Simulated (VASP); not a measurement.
# Al9C in VASP: further runs

The runs below take Al9C through single point, with PBE.

All numbers are computed with VASP 6.6.1; they aren't measurements. Logs are shortened: lines on timing, memory, paths and dates and some standing lists are left out, and cuts for length are marked.

## (1) The cell of the first run

The cell holds a slab with vacuum, 10 atoms: a = 2.854 Å, b = 2.854 Å, c = 35.761 Å, α = 90.00°, β = 90.00°, γ = 120.00°.

## (2) Single point, PBE, collinear spin

INCAR

```
SYSTEM = Al9C
PREC     = Accurate       ! precision mode
ENCUT    = 520            ! plane-wave cutoff, eV
EDIFF    = 1E-6           ! SCF threshold, eV
ISMEAR   = 0              ! smearing method
SIGMA    = 0.1            ! smearing width, eV
LREAL    = .FALSE.        ! projectors in reciprocal space
LASPH    = .TRUE.         ! aspherical terms in the spheres
NELM     = 200            ! most SCF steps
ALGO     = Normal         ! electronic algorithm
ISIF     = 2              ! what is computed and relaxed
LWAVE    = .FALSE.        ! write WAVECAR
LCHARG   = .FALSE.        ! write CHGCAR
ISPIN    = 2              ! spin polarisation
MAGMOM   = 0 0 0 0 0 0 0 0 0 2 ! initial moments
LORBIT   = 11             ! projections on sites
LDIPOL   = .TRUE.       
IDIPOL   = 3            
DIPOL    = 0.5 0.5 0.403
GGA      = PE             ! functional
NBANDS   = 30             ! bands
GGA_COMPAT= .FALSE.      
NELMDL   = -8
```

KPOINTS

```
Automatic mesh
0
G
  9 9 1
  0 0 0
```

POSCAR

```
Al9C
1.0
    2.8535431553      0.0000000000      0.0000000000
   -1.4267715776      2.4712408633      0.0000000000
    0.0000000000      0.0000000000     35.7605581613
Al C
9 1
Direct
    0.3333333333      0.6666666667      0.1118550774
    0.0000000000      0.0000000000      0.1774403133
    0.6666666667      0.3333333333      0.2430255492
    0.0000000000      0.0000000000      0.3086107852
    0.3333333333      0.6666666667      0.3736276285
    0.0000000000      0.0000000000      0.4386134276
    0.6666666667      0.3333333333      0.5047341701
    0.0000000000      0.0000000000      0.5701287275
    0.3333333333      0.6666666667      0.6364709985
    0.8888888889      0.1111111111      0.6649940433
```

Potentials or basis: VASP PAW PBE potentials, release 64 (Al, C).

On the command line:

```bash
cat potpaw_PBE.64/Al/POTCAR potpaw_PBE.64/C/POTCAR > POTCAR
mpirun -np 1 vasp_std > vasp.out
```

OUTCAR:

```text
SYSTEM = Al9C
   PREC = Accurate
   ENCUT = 520
   EDIFF = 1E-6
   ISMEAR = 0
   LREAL = .FALSE.
   LASPH = .TRUE.
   NELM = 200
   ISIF = 2
   ISPIN = 2
   LORBIT = 11
   GGA = PE
   NELMDL = -8

 ion  position               nearest neighbor table
   1  0.333  0.667  0.112-   2 2.87   2 2.87   2 2.87
   2  0.000  0.000  0.177-   3 2.87   1 2.87   3 2.87   1 2.87   3 2.87   1 2.87
   3  0.667  0.333  0.243-   2 2.87   2 2.87   2 2.87   4 2.87   4 2.87   4 2.87
   4  0.000  0.000  0.309-   5 2.85   5 2.85   5 2.85   3 2.87   3 2.87   3 2.87
   5  0.333  0.667  0.374-   6 2.85   6 2.85   6 2.85   4 2.85   4 2.85   4 2.85
   6  0.000  0.000  0.439-   5 2.85   5 2.85   5 2.85   7 2.88   7 2.88   7 2.88
   7  0.667  0.333  0.505-   8 2.86   8 2.86   8 2.86   6 2.88   6 2.88   6 2.88
   8  0.000  0.000  0.570-   7 2.86   7 2.86   7 2.86   9 2.89   9 2.89   9 2.89
   9  0.333  0.667  0.636-  10 1.78  10 1.78  10 2.42   8 2.89   8 2.89   8 2.89
  10  0.889  0.111  0.665-   9 1.78   9 1.78   9 2.42

  LATTYP: Found a hexagonal cell.
 ALAT       =     2.8535431553
 C/A-ratio  =    12.5319843490

  Lattice vectors:

 A1 = (   2.8535431553,   0.0000000000,   0.0000000000)
 A2 = (  -1.4267715776,   2.4712408633,   0.0000000000)
 A3 = (   0.0000000000,   0.0000000000,  35.7605581613)

Analysis of symmetry for initial positions (statically):
=====================================================================
 Subroutine PRICEL returns:
 Original cell was already a primitive cell.

 Routine SETGRP: Setting up the symmetry group for a
 hexagonal supercell.

 Subroutine GETGRP returns: Found  2 space group operations
 (whereof  2 operations were pure point group operations)
 out of a pool of 24 trial point group operations.

The static configuration has the point symmetry C_1h.

Analysis of symmetry for dynamics (positions and initial velocities):
=====================================================================
 Subroutine PRICEL returns:
 Original cell was already a primitive cell.

 Routine SETGRP: Setting up the symmetry group for a
 hexagonal supercell.

 Subroutine GETGRP returns: Found  2 space group operations
 (whereof  2 operations were pure point group operations)
 out of a pool of 24 trial point group operations.

The dynamic configuration has the point symmetry C_1h.

Analysis of structural, dynamic, and magnetic symmetry:
=====================================================================
 Subroutine PRICEL returns:
 Original cell was already a primitive cell.

 Routine SETGRP: Setting up the symmetry group for a
 hexagonal supercell.

 Subroutine GETGRP returns: Found  2 space group operations
 (whereof  2 operations were pure point group operations)
 out of a pool of 24 trial point group operations.

The overall configuration has the point symmetry C_1h.

 Subroutine INISYM returns: Found  2 space group operations
 (whereof  2 operations are pure point group operations),
 and found     1 'primitive' translations

----------------------------------------------------------------------------------------

                                     Primitive cell

  volume of cell :     252.1760

  direct lattice vectors                    reciprocal lattice vectors
     2.853543155  0.000000000  0.000000000     0.350441520  0.202327506  0.000000000
    -1.426771578  2.471240863  0.000000000     0.000000000  0.404655012  0.000000000
     0.000000000  0.000000000 35.760558161     0.000000000  0.000000000  0.027963769

  length of vectors
     2.853543155  2.853543155 35.760558161     0.404655012  0.404655012  0.027963769

  position of ions in fractional coordinates (direct lattice)
     0.333333333  0.666666667  0.111855077
     0.000000000  0.000000000  0.177440313
     0.666666667  0.333333333  0.243025549
     0.000000000  0.000000000  0.308610785
     0.333333333  0.666666667  0.373627629
     0.000000000  0.000000000  0.438613428
     0.666666667  0.333333333  0.504734170
     0.000000000  0.000000000  0.570128727
     0.333333333  0.666666667  0.636470999
     0.888888889  0.111111111  0.664994043

  ion indices of the primitive-cell ions
   primitive index   ion index
                 1           1
[... 80 lines left out ...]
   EDIFF  = 0.1E-05   stopping-criterion for ELM
   LREAL  =      F    real-space projection
   EDIFFG = 0.1E-04   stopping-criterion for IOM
   NSW    =      0    number of steps for IOM
   IBRION =     -1    ionic relax: 0-MD 1-quasi-New 2-CG
   NFREE  =      0    steps in history (QN), initial steepest desc. (CG)
   ISIF   =      2    stress and relaxation
   ISYM   =      2    0-nonsym 1-usesym 2-fastsym
   POTIM  = 0.5000    time-step for ionic-motion
   TEBEG  =    0.0;   TEEND  =   0.0 temperature during run
   PSTRESS=    0.0 pullay stress
   NELECT =      31.0000    total number of electrons
   NUPDOWN=      -1.0000    fix difference up-down
   EMIN   =  10.00;   EMAX   =-10.00  energy-range for DOS
   EFERMI =   0.00;   METHOD = LEGACY
   ISMEAR =     0;   SIGMA  =   0.10  broadening in eV -4-tet -1-fermi 0-gaus
   EFERMI_NEDOS =   21; number of points for ismear=-14 and -15
   IALGO  =     38    algorithm
   IMIX   =      4    mixing-type and parameters
     AMIX     =   0.40;   BMIX     =  1.00
     AMIX_MAG =   1.60;   BMIX_MAG =  1.00
  volume/ion in A,a.u.               =      25.22       170.18
  Fermi-wavevector in a.u.,A,eV,Ry     =   0.814006  1.538248  9.015293  0.662605
  Thomas-Fermi vector in A             =   1.923834
   LORBIT       =     11    0 simple, 1 ext, 2 COOP (PROOUT), +10 PAW based schemes
   GGA     = PE    functional components
   LHFCALC =     F    Hartree Fock is set to
   AEXX    =    0.0000 exact exchange contribution
   IVDW    =     0    specifies the selected vdW correction
   LEPSILON=     F    determine dielectric tensor
   LRPA    =     F    only Hartree local field effects (RPA)
 spin polarized calculation
 Gauss-broadening in eV      SIGMA  =   0.10
  energy-cutoff  :      520.00
  volume of cell :      252.18
 maximum number of plane-waves:      6837
 NGX is ok and might be reduce to    24
   NGX = 11   NGY = 11   NGZ =133

 dipolmoment           0.000000      0.000000     -0.005306 electrons x Angstroem

 number of electron      31.0000000 magnetization      -0.0004000

 number of electron      31.0000000 magnetization       0.0001270

 dipolmoment           0.000000      0.000000      0.111055 electrons x Angstroem

 Free energy of the ion-electron system (eV)
  ---------------------------------------------------
  ext. energy  EPLUGINS =         0.00000000
  ---------------------------------------------------
  free energy    TOTEN  =       -37.91886313 eV

  energy without entropy =      -37.89724371  energy(sigma->0) =      -37.90805342

 E-fermi :   2.6383     XC(G=0):  -6.8018

 val. band max:        2.6323165925   @ k =  -0.2222  -0.4444   0.0000
 cond. band min:       2.6401816581   @ k =   0.3333   0.2222   0.0000
 fundamental gap:      0.0078650656
 Fermi energy:         2.6382573999

 spin component 1

 k-point     1 :       0.0000    0.0000    0.0000
  band No.  band energies     occupation
      1     -10.2859      1.00000
      2      -8.4408      1.00000
      3      -8.1201      1.00000
      4      -7.7052      1.00000
      5      -7.0879      1.00000
      6      -6.3043      1.00000
[... 709 lines left out ...]
     26       5.1263      0.00000
     27       5.2929      0.00000

 [... further k-points ...]

 spin component 2

 k-point     1 :       0.0000    0.0000    0.0000
  band No.  band energies     occupation
      1     -10.2863      1.00000
      2      -8.4406      1.00000
      3      -8.1199      1.00000
      4      -7.7050      1.00000
      5      -7.0877      1.00000
      6      -6.3041      1.00000
[... 709 lines left out ...]
     26       5.1265      0.00000
     27       5.2931      0.00000

 [... further k-points ...]

 [bands above 27 left out]

------------------------ aborting loop because EDIFF is reached ----------------------------------------

 vacuum level on the upper side and lower side of the slab       (xc-potential included)         1.312        -1.541

  FORCE on cell =-STRESS in cart. coord.  units (eV):
  Direction    XX          YY          ZZ          XY          YZ          ZX
  --------------------------------------------------------------------------------------
  -------------------------------------------------------------------------------------
  Total        1.6269527      7.6600337      3.3732013      5.2248014     -0.7760325      1.3441269
  in kB       10.3366951     48.6673222     21.4313256     33.1952968     -4.9304512      8.5397871
  external PRESSURE =      26.8117810 kB  Pullay stress =       0.0000000 kB

 VOLUME and BASIS-vectors are now :
 -----------------------------------------------------------------------------
  energy-cutoff  :      520.00
  volume of cell :      252.18
      direct lattice vectors                 reciprocal lattice vectors
     2.853543155  0.000000000  0.000000000     0.350441520  0.202327506  0.000000000
    -1.426771578  2.471240863  0.000000000     0.000000000  0.404655012  0.000000000
     0.000000000  0.000000000 35.760558161     0.000000000  0.000000000  0.027963769

 POSITION                                       TOTAL-FORCE (eV/Angst)
 -----------------------------------------------------------------------------------
     -0.00000      1.64749      4.00000         0.004033     -0.002328     -0.050615
      0.00000      0.00000      6.34536         0.003893     -0.002248      0.036549
      1.42677      0.82375      8.69073        -0.006000      0.003464     -0.041760
      0.00000      0.00000     11.03609         0.012440     -0.007182     -0.083724
     -0.00000      1.64749     13.36113        -0.005915      0.003415      0.094895
      0.00000      0.00000     15.68506        -0.025364      0.014644      0.142372
      1.42677      0.82375     18.04958         0.032082     -0.018523     -0.193877
      0.00000      0.00000     20.38812        -0.058852      0.033978     -0.003578
     -0.00000      1.64749     22.76056        -1.248899      0.721052     -2.249543
      2.37795      0.27458     23.78056         1.292583     -0.746273      2.349283
 -----------------------------------------------------------------------------------
    total drift:                               -0.000264      0.000152     -0.002021

  FREE ENERGIE OF THE ION-ELECTRON SYSTEM (eV)
  ---------------------------------------------------
  free  energy   TOTEN  =       -37.9188631311 eV

  energy  without entropy=      -37.8972437057  energy(sigma->0) =      -37.90805342

 vacuum level on the upper side and lower side of the slab         9.752         6.853

 total charge

# of ion       s       p       d       tot
------------------------------------------
    1        0.451   0.308   0.000   0.759
    2        0.431   0.336   0.000   0.767
    3        0.431   0.339   0.000   0.770
    4        0.431   0.332   0.000   0.763
    5        0.427   0.344   0.000   0.771
    6        0.433   0.333   0.000   0.766
    7        0.431   0.339   0.000   0.770
    8        0.430   0.337   0.000   0.767
    9        0.449   0.480   0.000   0.929
   10        0.998   1.338   0.000   2.337
--------------------------------------------------
tot          4.913   4.484   0.000   9.397

 magnetization (x)

# of ion       s       p       d       tot
------------------------------------------
    1        0.000   0.000   0.000   0.000
    2        0.000   0.000   0.000   0.000
    3        0.000   0.000   0.000   0.000
    4        0.000   0.000   0.000   0.000
    5        0.000   0.000   0.000   0.000
    6        0.000   0.000   0.000   0.000
    7        0.000   0.000   0.000   0.000
    8        0.000   0.000   0.000   0.000
    9        0.000  -0.000   0.000  -0.000
   10       -0.000  -0.000   0.000  -0.000
--------------------------------------------------
tot          0.000  -0.000   0.000  -0.000
```

Run time: 12 min. Hardware: 1 thread of Intel Xeon 6975P-C (Granite Rapids), shared host; peak memory 0.68 GiB.

Results:

* Free energy: -37.9189 eV
* Largest force: 2.783 eV/Å
* Net moment: 0.00 μB per cell
* Valence electrons inside the program's atomic spheres: Al 0.76, 0.77, 0.93 (each value once); C 2.34

Forces on the atoms (eV/Å):
```
Al   0.004 -0.002 -0.051
Al   0.004 -0.002  0.037
Al  -0.006  0.003 -0.042
Al   0.012 -0.007 -0.084
Al  -0.006  0.003  0.095
Al  -0.025  0.015  0.142
Al   0.032 -0.019 -0.194
Al  -0.059  0.034 -0.004
Al  -1.249  0.721 -2.250
C    1.293 -0.746  2.349
```

Levels at points of the mesh, in eV from the Fermi level:
Spin up:
```tsv
k point	band 12	band 13	band 14	band 15	band 16	band 17	band 18	band 19
(0.00, 0.00, 0.00)	-2.03	-0.70	0.79	1.13	2.30	2.78	3.62	4.54
```
Spin down:
```csv
k point,band 12,band 13,band 14,band 15,band 16,band 17,band 18,band 19
"(0.00, 0.00, 0.00)",-2.03,-0.70,0.79,1.13,2.30,2.78,3.59,4.47
```

## (3) Single point, PBE, collinear spin

INCAR

```
ALGO     = Normal         # electronic algorithm
DIPOL    = 0.5 0.5 0.405
EDIFF    = 1E-6           # SCF threshold, eV
ENCUT    = 520            # plane-wave cutoff, eV
GGA      = PE             # functional
GGA_COMPAT= F            
IDIPOL   = 3            
ISIF     = 2              # what is computed and relaxed
ISMEAR   = 0              # smearing method
ISPIN    = 2              # spin polarisation
LASPH    = T              # aspherical terms in the spheres
LCHARG   = T              # write CHGCAR
LDIPOL   = T            
LELF     = T              # ELF
LORBIT   = 11             # projections on sites
LREAL    = F              # projectors in reciprocal space
LVACPOTAV= T            
LVHAR    = T            
LWAVE    = F              # write WAVECAR
MAGMOM   = 0 0 0 0 0 0 0 0 0 2 # initial moments
NBANDS   = 30             # bands
NELM     = 200            # most SCF steps
NELMDL   = -8           
PREC     = Accurate       # precision mode
SIGMA    = 0.1            # smearing width, eV
```

KPOINTS

```
k-points
0
Gamma
  9 9 1
```

POSCAR, as its differences from that of step 2:

```diff
@@ -17,2 +17,2 @@
     0.3333333333      0.6666666667      0.6364709985
-    0.8888888889      0.1111111111      0.6649940433
+    1.2222222222     -0.2222222222      0.6856872326
```

Potentials or basis: VASP PAW PBE potentials, release 64 (Al, C).

On the command line:

```bash
cat potpaw_PBE.64/Al/POTCAR potpaw_PBE.64/C/POTCAR > POTCAR
mpirun -np 1 vasp_std > vasp.out
```

Wall time 16 min (1 thread of AMD EPYC 9R45 (Zen 5), shared host); peak memory 0.65 GiB.

It converged, with:

```
Free energy                                           : -37.1875 eV
Largest force                                         : 2.508 eV/Å
Net moment                                            : 0.00 μB per cell
Valence electrons inside the program's atomic spheres : Al 0.76, 0.77, 0.84 (each value once); C 2.09
```

Forces on the atoms (eV/Å):
```
Al  -0.002  0.001 -0.034
Al   0.003 -0.002  0.049
Al  -0.002  0.001 -0.047
Al   0.005 -0.003 -0.013
Al  -0.013  0.008  0.040
Al   0.011 -0.006  0.155
Al   0.004 -0.002 -0.237
Al  -0.069  0.040  0.245
Al   1.124 -0.649 -2.145
C   -1.061  0.613  1.988
```

Levels at points of the mesh, in eV from the Fermi level:
Spin up:
```
           k point  band 11  band 12  band 13  band 14  band 15  band 16  band 17  band 18  band 19  band 20
(0.00, 0.00, 0.00)    -3.70    -2.42    -1.20     0.15     1.60     2.89     3.05     3.16     4.08     5.11
```
Spin down:
| k point | band 12 | band 13 | band 14 | band 15 | band 16 | band 17 | band 18 | band 19 |
| --- | --- | --- | --- | --- | --- | --- | --- | --- |
| (0.00, 0.00, 0.00) | -2.42 | -1.20 | 0.15 | 1.60 | 2.89 | 3.05 | 3.17 | 4.09 |

[end of part 1 of 2]
